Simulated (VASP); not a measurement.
# ZrO2 with optB86b-vdW: from relaxation to properties

What structure does ZrO2 take at this level, and what are its properties? The steps: relaxing cell and atoms (optB86b-vdW), second relaxation, single point with fields (optB86b-vdW), band structure (optB86b-vdW), total and projected DOS (optB86b-vdW), volume scan with optB86b-vdW and fit for optB86b-vdW. The start is a cell from a database of measured crystal structures.

Method: optB86b-vdW; plane waves and PAW (Zr_sv, O), in VASP 6.6.1.

## (1) The starting structure

Before any relaxation, the start is as follows. It takes space group Fm-3m (No. 225, cubic). Conventional cell: a = 5.143 Å, b = 5.143 Å, c = 5.143 Å, α = 90.00°, β = 90.00°, γ = 90.00°. Nearest to Zr lie 8 O at 2.23 Å. Nearest to O lie 4 Zr at 2.23 Å. Farther neighbours and most contacts between anions are not listed.

## (2) Relaxing cell and atoms (optB86b-vdW)

Properties are meant for the cell that this level of theory prefers, so cell and atoms are relaxed first (ISIF = 3) until forces and stress are small; EDIFFG sets the threshold. optB86b-vdW pairs nonlocal correlation with a less repulsive exchange of B86b form. LUSE_VDW switches on a nonlocal correlation term for dispersion.

The input, INCAR:

```
SYSTEM = ZrO2
PREC = Accurate
ENCUT = 520
EDIFF = 1E-06
NELM = 100
ISMEAR = 0
SIGMA = 0.05
LREAL = .FALSE.
ALGO = Normal
GGA = MK
AGGAC = 0
LUSE_VDW = .TRUE.
PARAM1 = 0.1234
PARAM2 = 1
LASPH = .TRUE.
NBANDS = 18
LORBIT = 11
LWAVE = .FALSE.
LCHARG = .FALSE.
KPAR = 2
IBRION = 2
NSW = 60
ISIF = 3
EDIFFG = -0.01
```

The input, POSCAR:

```
ZrO2
1.0
    0.0000000000      2.5716750000      2.5716750000
    2.5716750000      0.0000000000      2.5716750000
    2.5716750000      2.5716750000      0.0000000000
Zr O
1 2
Direct
    0.0000000000      0.0000000000      0.0000000000
    0.2500000000      0.2500000000      0.2500000000
    0.7500000000      0.7500000000      0.7500000000
```

The input, KPOINTS:

```
Automatic mesh
0
Gamma
7 7 7
0 0 0
```

The projector-augmented-wave data sets are Zr_sv and O (PBE family, release 64).

Launch:

```sh
> mpirun -np 2 vasp_std
```

Output:

```text
[banner, memory and clock lines left out]
running    2 mpi-ranks, on    1 nodes
 distrk:  each k-point on    1 cores,    2 groups
 distr:  one band on    1 cores,    1 groups

 POSCAR found type information on POSCAR ZrO
 POSCAR found :  2 types and       3 ions
|                                                                             |
|               ----> ADVICE to this user running VASP <----                  |
|                                                                             |
|     You have switched on vdW-DFT.                                           |
|     This routine was written and supplied by Jiri Klimes. We recommend      |
|     that you carefully read and cite the following publications:            |
|       J. Klimes, D.R. Bowler, A. Michelides                                 |
|          J. Phys.: Cond Matt. 22 022201 (2010)                              |
|       J. Klimes, D.R. Bowler, A. Michelides                                 |
|          Phys. Rev. B. 83, 195131 (2011)                                    |
|     and references therein.                                                 |
|                                                                             |

|                                                                             |
|               ----> ADVICE to this user running VASP <----                  |
|                                                                             |
|     You enforced a specific xc type in the INCAR file but a different       |
|     [... a line on the potential file left out ...]
|     I HOPE YOU KNOW WHAT YOU ARE DOING!                                     |
|                                                                             |

 LDA part: xc-table for (Slater+PW92), standard interpolation
 POSCAR, INCAR and KPOINTS ok, starting setup
 FFT: planning ... GRIDC
 FFT: planning ... GRID_SOFT
 FFT: planning ... GRID
 WAVECAR not read
 entering main loop
       N       E                     dE             d eps       ncg     rms          rms(c)
DAV:   1     0.187677803794E+03    0.18768E+03   -0.14262E+04   720   0.137E+03
DAV:   2    -0.214465322268E+02   -0.20912E+03   -0.20228E+03   948   0.352E+02
DAV:   3    -0.295228256409E+02   -0.80763E+01   -0.80503E+01  1002   0.678E+01
DAV:   4    -0.296994402463E+02   -0.17661E+00   -0.17648E+00  1008   0.782E+00
DAV:   5    -0.297023541444E+02   -0.29139E-02   -0.29138E-02   894   0.927E-01    0.228E+01
DAV:   6    -0.233728298197E+02    0.63295E+01   -0.26611E+01   748   0.412E+01    0.808E+00
DAV:   7    -0.233032756071E+02    0.69554E-01   -0.14060E+00   952   0.854E+00    0.621E+00
DAV:   8    -0.232622886573E+02    0.40987E-01   -0.23302E-01   732   0.462E+00    0.705E-01
DAV:   9    -0.232605395756E+02    0.17491E-02   -0.20369E-02   950   0.106E+00    0.417E-01
DAV:  10    -0.232617771808E+02   -0.12376E-02   -0.46199E-03   744   0.693E-01    0.199E-01
DAV:  11    -0.232617769794E+02    0.20142E-06   -0.14464E-03   720   0.356E-01    0.164E-01
DAV:  12    -0.232616940967E+02    0.82883E-04   -0.29484E-04   774   0.154E-01    0.510E-03
DAV:  13    -0.232616946461E+02   -0.54941E-06   -0.45302E-06   892   0.198E-02
   1 F= -.23261695E+02 E0= -.23261695E+02  d E =-.232617E+02
 curvature:   0.00 expect dE= 0.000E+00 dE for cont linesearch  0.000E+00
 trial: gam= 0.00000 g(F)=  0.153E-47 g(S)=  0.981E-01 ort = 0.000E+00 (trialstep = 0.100E+01)
 search vector abs. value=  0.981E-01
 bond charge predicted
       N       E                     dE             d eps       ncg     rms          rms(c)
DAV:   1    -0.239683527675E+02   -0.70666E+00   -0.22949E+01   758   0.455E+01    0.991E+00
DAV:   2    -0.233425528903E+02    0.62580E+00   -0.18686E+00   792   0.111E+01    0.356E+00
DAV:   3    -0.232265866968E+02    0.11597E+00   -0.45936E-01   950   0.550E+00    0.814E-01
DAV:   4    -0.232294801159E+02   -0.28934E-02   -0.47668E-02  1082   0.140E+00    0.791E-01
DAV:   5    -0.232361004529E+02   -0.66203E-02   -0.52103E-03  1164   0.404E-01    0.341E-01
DAV:   6    -0.232389745148E+02   -0.28741E-02   -0.50374E-03  1124   0.362E-01    0.456E-02
DAV:   7    -0.232389682192E+02    0.62956E-05   -0.42716E-05   778   0.551E-02    0.256E-02
DAV:   8    -0.232389796999E+02   -0.11481E-04   -0.14883E-05   810   0.398E-02    0.119E-02
DAV:   9    -0.232389790738E+02    0.62612E-06   -0.74500E-07   388   0.972E-03
   2 F= -.23238979E+02 E0= -.23238979E+02  d E =0.227156E-01
 trial-energy change:    0.022716  1 .order    0.025705   -0.098103    0.149514
 step:   0.4138(harm=  0.3962)  dis= 0.00000  next Energy=   -23.282202 (dE=-0.205E-01)
 bond charge predicted
       N       E                     dE             d eps       ncg     rms          rms(c)
DAV:   1    -0.235190908467E+02   -0.28011E+00   -0.77324E+00   776   0.268E+01    0.550E+00
DAV:   2    -0.233246116612E+02    0.19448E+00   -0.71185E-01   844   0.685E+00    0.221E+00
DAV:   3    -0.232799828543E+02    0.44629E-01   -0.13838E-01   946   0.313E+00    0.435E-01
DAV:   4    -0.232794773482E+02    0.50551E-03   -0.24262E-02  1090   0.103E+00    0.428E-01
DAV:   5    -0.232810825307E+02   -0.16052E-02   -0.11219E-03  1100   0.218E-01    0.242E-01
DAV:   6    -0.232825092875E+02   -0.14268E-02   -0.25651E-03  1104   0.263E-01    0.267E-02
DAV:   7    -0.232825054956E+02    0.37919E-05   -0.31966E-05   778   0.417E-02    0.222E-02
DAV:   8    -0.232825085505E+02   -0.30549E-05   -0.85470E-06   790   0.301E-02    0.670E-03
DAV:   9    -0.232825087272E+02   -0.17670E-06   -0.23214E-07   366   0.495E-03
   3 F= -.23282509E+02 E0= -.23282509E+02  d E =-.208141E-01
 curvature:  -0.20 expect dE=-0.252E-05 dE for cont linesearch -0.252E-05
 trial: gam=-0.01126 g(F)=  0.984E-50 g(S)=  0.127E-04 ort = 0.112E-02 (trialstep = 0.883E+00)
 search vector abs. value=  0.175E-08
 reached required accuracy - stopping structural energy minimisation
```

The job ended after 82 s (2 MPI ranks of Intel Xeon 6975P-C (Granite Rapids), shared host; peak memory 0.63 GiB).

The logs omit lines about the potential files and the build; timing stands in the text.

Parts of OUTCAR (step 2):

```text
ion  position               nearest neighbor table
   1  0.000  0.000  0.000-   3 2.23   3 2.23   3 2.23   2 2.23   3 2.23   2 2.23   2 2.23   2 2.23

  LATTYP: Found a face centered cubic cell.
 ALAT       =     5.1433500000

 Subroutine GETGRP returns: Found 48 space group operations
 (whereof 48 operations were pure point group operations)

The static configuration has the point symmetry O_h .

 Found     20 irreducible k-points:

   k-points           NKPTS =     20   k-points in BZ     NKDIM =     20   number of bands    NBANDS=     18

   dimension x,y,z NGX =    28 NGY =   28 NGZ =   28
   dimension x,y,z NGXF=    56 NGYF=   56 NGZF=   56

   ENCUT  =  520.0 eV  38.22 Ry    6.18 a.u.   6.76  6.76  6.76*2*pi/ulx,y,z

   NELECT =      24.0000    total number of electrons

 k-points in reciprocal lattice and weights: Automatic mesh
   0.00000000  0.00000000  0.00000000       0.003
   0.14285714  0.00000000  0.00000000       0.023
   0.28571429  0.00000000  0.00000000       0.023
   0.42857143  0.00000000  0.00000000       0.023
   0.14285714  0.14285714  0.00000000       0.017
   0.28571429  0.14285714  0.00000000       0.070
   0.42857143  0.14285714  0.00000000       0.070
  -0.42857143  0.14285714  0.00000000       0.070
  -0.28571429  0.14285714  0.00000000       0.070
[...]
-0.42857143  0.42857143  0.14285714       0.070
  -0.28571429  0.42857143  0.14285714       0.070

 average (electrostatic) potential at core
       1 -75.9338       2 -66.6695       3 -66.6695

 E-fermi :   7.1970

 k-point     1 :       0.0000    0.0000    0.0000
  band No.  band energies     occupation
    ...
      8       1.8707      2.00000
      9       1.8707      2.00000
     10       6.5374      2.00000
     11       6.5374      2.00000
     12       6.5374      2.00000
     13      10.4163      0.00000
     14      10.4164      0.00000
     15      13.6067      0.00000
     16      16.4145      0.00000
     17      16.4145      0.00000
    ...

 k-point     2 :       0.1429    0.0000    0.0000
  band No.  band energies     occupation
    ...
      8       2.0632      2.00000
      9       2.4043      2.00000
     10       6.0761      2.00000
     11       6.1903      2.00000
     12       6.1903      2.00000
     13      10.7669      0.00000
     14      10.7669      0.00000
     15      14.1492      0.00000
     16      15.8170      0.00000
     17      16.1292      0.00000
    ...

 k-point     3 :       0.2857    0.0000    0.0000
  band No.  band energies     occupation
    ...
      8       2.5007      2.00000
      9       3.5622      2.00000
     10       5.2456      2.00000
     11       5.6626      2.00000
     12       5.6626      2.00000
     13      11.1574      0.00000
     14      11.1574      0.00000
     15      13.6214      0.00000
     16      15.6716      0.00000
     17      15.6716      0.00000
    ...

Total vdW correction in eV:      3.8507597

  Total       -0.0162389     -0.0162389     -0.0162389      0.0000000      0.0000000      0.0000000
  in kB       -0.7870658     -0.7870658     -0.7870658      0.0000000      0.0000000      0.0000000
  external PRESSURE =      -0.7870658 kB  Pullay stress =       0.0000000 kB

  energy-cutoff  :      520.00
  volume of cell :       33.06
      direct lattice vectors                 reciprocal lattice vectors
     0.000000000  2.547274316  2.547274316    -0.196288243  0.196288243  0.196288243
     2.547274316  0.000000000  2.547274316     0.196288243 -0.196288243  0.196288243
     2.547274316  2.547274316 -0.000000000     0.196288243  0.196288243 -0.196288243

 POSITION                                       TOTAL-FORCE (eV/Angst)
 -----------------------------------------------------------------------------------
      0.00000      0.00000      0.00000        -0.000000      0.000000     -0.000000
      1.27364      1.27364      1.27364         0.000000     -0.000000      0.000000
      3.82091      3.82091      3.82091        -0.000000     -0.000000     -0.000000
 -----------------------------------------------------------------------------------
    total drift:                                0.000000      0.000000      0.000000

  FREE ENERGIE OF THE ION-ELECTRON SYSTEM (eV)
  ---------------------------------------------------
  free  energy   TOTEN  =       -23.2825087272 eV

  energy  without entropy=      -23.2825087271  energy(sigma->0) =      -23.28250873

Total vdW correction in eV:      3.8507826

 reached required accuracy - stopping structural energy minimisation

 total charge
# of ion       s       p       d       tot
------------------------------------------
    1        2.167   6.049   1.301   9.517
    2        1.558   3.535   0.000   5.093
    3        1.558   3.535   0.000   5.093
--------------------------------------------------
tot          5.283  13.119   1.301  19.702

[... 3 further parts left out ...]
```

The gap is read on the k-mesh alone, so it is an upper bound where the band edges lie off the mesh. The PAW data sets were made with PBE, which is usual practice but a small mismatch for other functionals. The run keeps the 48 symmetry operations of its start, so it cannot find a distortion of lower symmetry.

Step by step:

```tsv
step	energy less that of the first step (eV)	largest force (eV/Å)	pressure (GPa)	volume (Å³)
1	0.0000	0.0000	-6.72	34.02
2	0.0227	0.0000	10.97	31.73
3	-0.0208	0.0000	-0.08	33.06
```

```tsv
conventional cell, symmetrised	before	after	change
a (Å)	5.143	5.095	-0.9 %
b (Å)	5.143	5.095	-0.9 %
c (Å)	5.143	5.095	-0.9 %
volume (Å³/atom)	11.34	11.02	-2.8 %
```

Final coordinates:

```xyz
3
Lattice="0.0000 2.5473 2.5473 2.5473 0.0000 2.5473 2.5473 2.5473 0.0000" Properties=species:S:1:pos:R:3 pbc="T T T"
Zr    0.0000    0.0000    0.0000
O     1.2736    1.2736    1.2736
O     3.8209    3.8209    3.8209
```

Numbers from this step:

| Quantity | Value |
| --- | --- |
| electrons | 24 |
| bands | 18 |
| irreducible k points | 20 |
| symmetry operations | 48 |
| free energy (TOTEN) | -23.28 eV |
| Fermi energy | 7.197 eV |
| pressure | -0.07871 GPa |
| metallic | no |
| valence top at k | -0.4286, 0.4286, 0 |
| conduction bottom at k | 0, 0, 0 |
| least direct gap at k | 0, 0, 0 |
| SCF cycles over all ionic steps | 31 |
| gap on the k-mesh | 3.431 eV |
| least direct gap on the k-mesh | 3.879 eV |

It ends with forces that vanish by symmetry and a pressure of -0.08 GPa. The volume lies -2.8 % from that of the database's start, which holds the thermal and zero-point expansion of its experiment.

## (3) Second relaxation

A relaxation keeps the plane waves of the cell it began with, so it is repeated from the new cell, on a basis made for it.

INCAR is that of step 2.

The input, POSCAR:

```
ZrO2
1.0
    0.0000000000      2.5472743156      2.5472743156
    2.5472743156      0.0000000000      2.5472743156
    2.5472743156      2.5472743156      0.0000000000
Zr O
1 2
Direct
    0.0000000000      0.0000000000      0.0000000000
    0.2500000000      0.2500000000      0.2500000000
    0.7500000000      0.7500000000      0.7500000000
```

KPOINTS is that of step 2.

Launch:

```sh
> mpirun -np 2 vasp_std
```

Output:

```text
[banner, memory and clock lines left out]
running    2 mpi-ranks, on    1 nodes
 distrk:  each k-point on    1 cores,    2 groups
 distr:  one band on    1 cores,    1 groups

 POSCAR found type information on POSCAR ZrO
 POSCAR found :  2 types and       3 ions
 [... a notice as in an earlier step ...]

 [... a notice as in an earlier step ...]

 LDA part: xc-table for (Slater+PW92), standard interpolation
 POSCAR, INCAR and KPOINTS ok, starting setup
 FFT: planning ... GRIDC
 FFT: planning ... GRID_SOFT
 FFT: planning ... GRID
 WAVECAR not read
 entering main loop
       N       E                     dE             d eps       ncg     rms          rms(c)
DAV:   1     0.187940148805E+03    0.18794E+03   -0.14459E+04   720   0.137E+03
DAV:   2    -0.210647932103E+02   -0.20900E+03   -0.20525E+03   892   0.353E+02
DAV:   3    -0.294354439140E+02   -0.83707E+01   -0.83446E+01  1000   0.692E+01
DAV:   4    -0.296484568833E+02   -0.21301E+00   -0.21282E+00   984   0.845E+00
DAV:   5    -0.296516829987E+02   -0.32261E-02   -0.32260E-02   894   0.987E-01    0.241E+01
DAV:   6    -0.233666994604E+02    0.62850E+01   -0.25856E+01   748   0.415E+01    0.857E+00
DAV:   7    -0.233178312431E+02    0.48868E-01   -0.13465E+00   952   0.837E+00    0.664E+00
DAV:   8    -0.232827751398E+02    0.35056E-01   -0.22452E-01   722   0.457E+00    0.760E-01
DAV:   9    -0.232800378076E+02    0.27373E-02   -0.24195E-02   906   0.112E+00    0.414E-01
DAV:  10    -0.232811557483E+02   -0.11179E-02   -0.50358E-03   748   0.723E-01    0.217E-01
DAV:  11    -0.232811203281E+02    0.35420E-04   -0.14600E-03   728   0.361E-01    0.156E-01
DAV:  12    -0.232810525969E+02    0.67731E-04   -0.22804E-04   770   0.137E-01    0.883E-03
DAV:  13    -0.232810533437E+02   -0.74677E-06   -0.64826E-06   884   0.225E-02
   1 F= -.23281053E+02 E0= -.23281053E+02  d E =-.232811E+02
 curvature:   0.00 expect dE= 0.000E+00 dE for cont linesearch  0.000E+00
 trial: gam= 0.00000 g(F)=  0.320E-47 g(S)=  0.985E-05 ort = 0.000E+00 (trialstep = 0.100E+01)
 search vector abs. value=  0.985E-05
 reached required accuracy - stopping structural energy minimisation
```

The job ended after 22 s (2 MPI ranks; peak memory 0.62 GiB).

From OUTCAR (step 3):

```text
  LATTYP: Found a face centered cubic cell.
 ALAT       =     5.0945486312

The static configuration has the point symmetry O_h .

 Found     20 irreducible k-points:

   ENCUT  =  520.0 eV  38.22 Ry    6.18 a.u.   6.70  6.70  6.70*2*pi/ulx,y,z

   NELECT =      24.0000    total number of electrons

 E-fermi :   7.1966

 k-point     1 :       0.0000    0.0000    0.0000
  band No.  band energies     occupation
    ...
      8       1.8707      2.00000
      9       1.8707      2.00000
     10       6.5369      2.00000
     11       6.5369      2.00000
     12       6.5369      2.00000
     13      10.4169      0.00000
     14      10.4169      0.00000
     15      13.6059      0.00000
     16      16.4155      0.00000
     17      16.4155      0.00000
    ...

 k-point     2 :       0.1429    0.0000    0.0000
  band No.  band energies     occupation
    ...
      8       2.0629      2.00000
      9       2.4041      2.00000
     10       6.0757      2.00000
     11       6.1899      2.00000
     12       6.1899      2.00000
     13      10.7673      0.00000
     14      10.7673      0.00000
     15      14.1485      0.00000
     16      15.8173      0.00000
     17      16.1296      0.00000
    ...

Total vdW correction in eV:      3.8508001

  Total       -0.0142882     -0.0142882     -0.0142882     -0.0000000     -0.0000000      0.0000000
  in kB       -0.6925169     -0.6925169     -0.6925169     -0.0000000     -0.0000000      0.0000000
  external PRESSURE =      -0.6925169 kB  Pullay stress =       0.0000000 kB

  energy-cutoff  :      520.00
  volume of cell :       33.06
      direct lattice vectors                 reciprocal lattice vectors
     0.000000000  2.547274316  2.547274316    -0.196288243  0.196288243  0.196288243
     2.547274316  0.000000000  2.547274316     0.196288243 -0.196288243  0.196288243
     2.547274316  2.547274316  0.000000000     0.196288243  0.196288243 -0.196288243

 POSITION                                       TOTAL-FORCE (eV/Angst)
 -----------------------------------------------------------------------------------
      0.00000      0.00000      0.00000         0.000000      0.000000      0.000000
      1.27364      1.27364      1.27364        -0.000000     -0.000000     -0.000000
      3.82091      3.82091      3.82091         0.000000      0.000000     -0.000000
 -----------------------------------------------------------------------------------
    total drift:                                0.000000      0.000000      0.000000

  FREE ENERGIE OF THE ION-ELECTRON SYSTEM (eV)
  ---------------------------------------------------
  free  energy   TOTEN  =       -23.2810533437 eV

  energy  without entropy=      -23.2810533436  energy(sigma->0) =      -23.28105334

Total vdW correction in eV:      3.8507625

 total charge
# of ion       s       p       d       tot
------------------------------------------
    1        2.167   6.049   1.301   9.517
    2        1.559   3.535   0.000   5.093
    3        1.559   3.535   0.000   5.093
--------------------------------------------------
tot          5.284  13.119   1.301  19.703

[... 5 parts as in an earlier step ...]

[... 6 further parts left out ...]
```

CONTCAR:

```
ZrO2
   1.00000000000000
     0.0000000000000000    2.5472743156000002    2.5472743156000002
     2.5472743156000002    0.0000000000000000    2.5472743156000002
     2.5472743156000002    2.5472743156000002    0.0000000000000000
  Zr              O
     1     2
Direct
     0.0000000000000000    0.0000000000000000    0.0000000000000000
     0.2500000000000000    0.2500000000000000    0.2500000000000000
     0.7500000000000000    0.7500000000000000    0.7500000000000000
```

Little changed from the start: no atom moved by 0.005 Å and no cell edge by 0.1 %.

Numbers from this step:

| Property | Result |
| --- | --- |
| pressure | -0.06925 GPa |
| SCF cycles over all ionic steps | 13 |
| gap on the k-mesh | 3.432 eV |
| least direct gap on the k-mesh | 3.88 eV |

It ends with forces that vanish by symmetry and a pressure of -0.07 GPa. The volume moved by under 0.01 %: the run met its threshold at the first step.

(Continued in part 2 of 4.)

[Lines on the potential files, build, host, timing and source positions are cut from VASP's logs without a mark.]

[Logs are printed without paths, hosts, clocks, repeated set-up lines and the standing remarks that a program may print on its own settings, such as how far it seeks lower states.]

[Hosts, paths, dates, database ids (printed as entryN), source tags and the programs' standing remarks are cut or masked in the printed files.]

[A measured line is paired with the nearest computed mode of its activity, which favours agreement.]

[In band tables of VASP the shares of atoms and orbitals are scaled to a sum of 1 inside the atoms' spheres.]
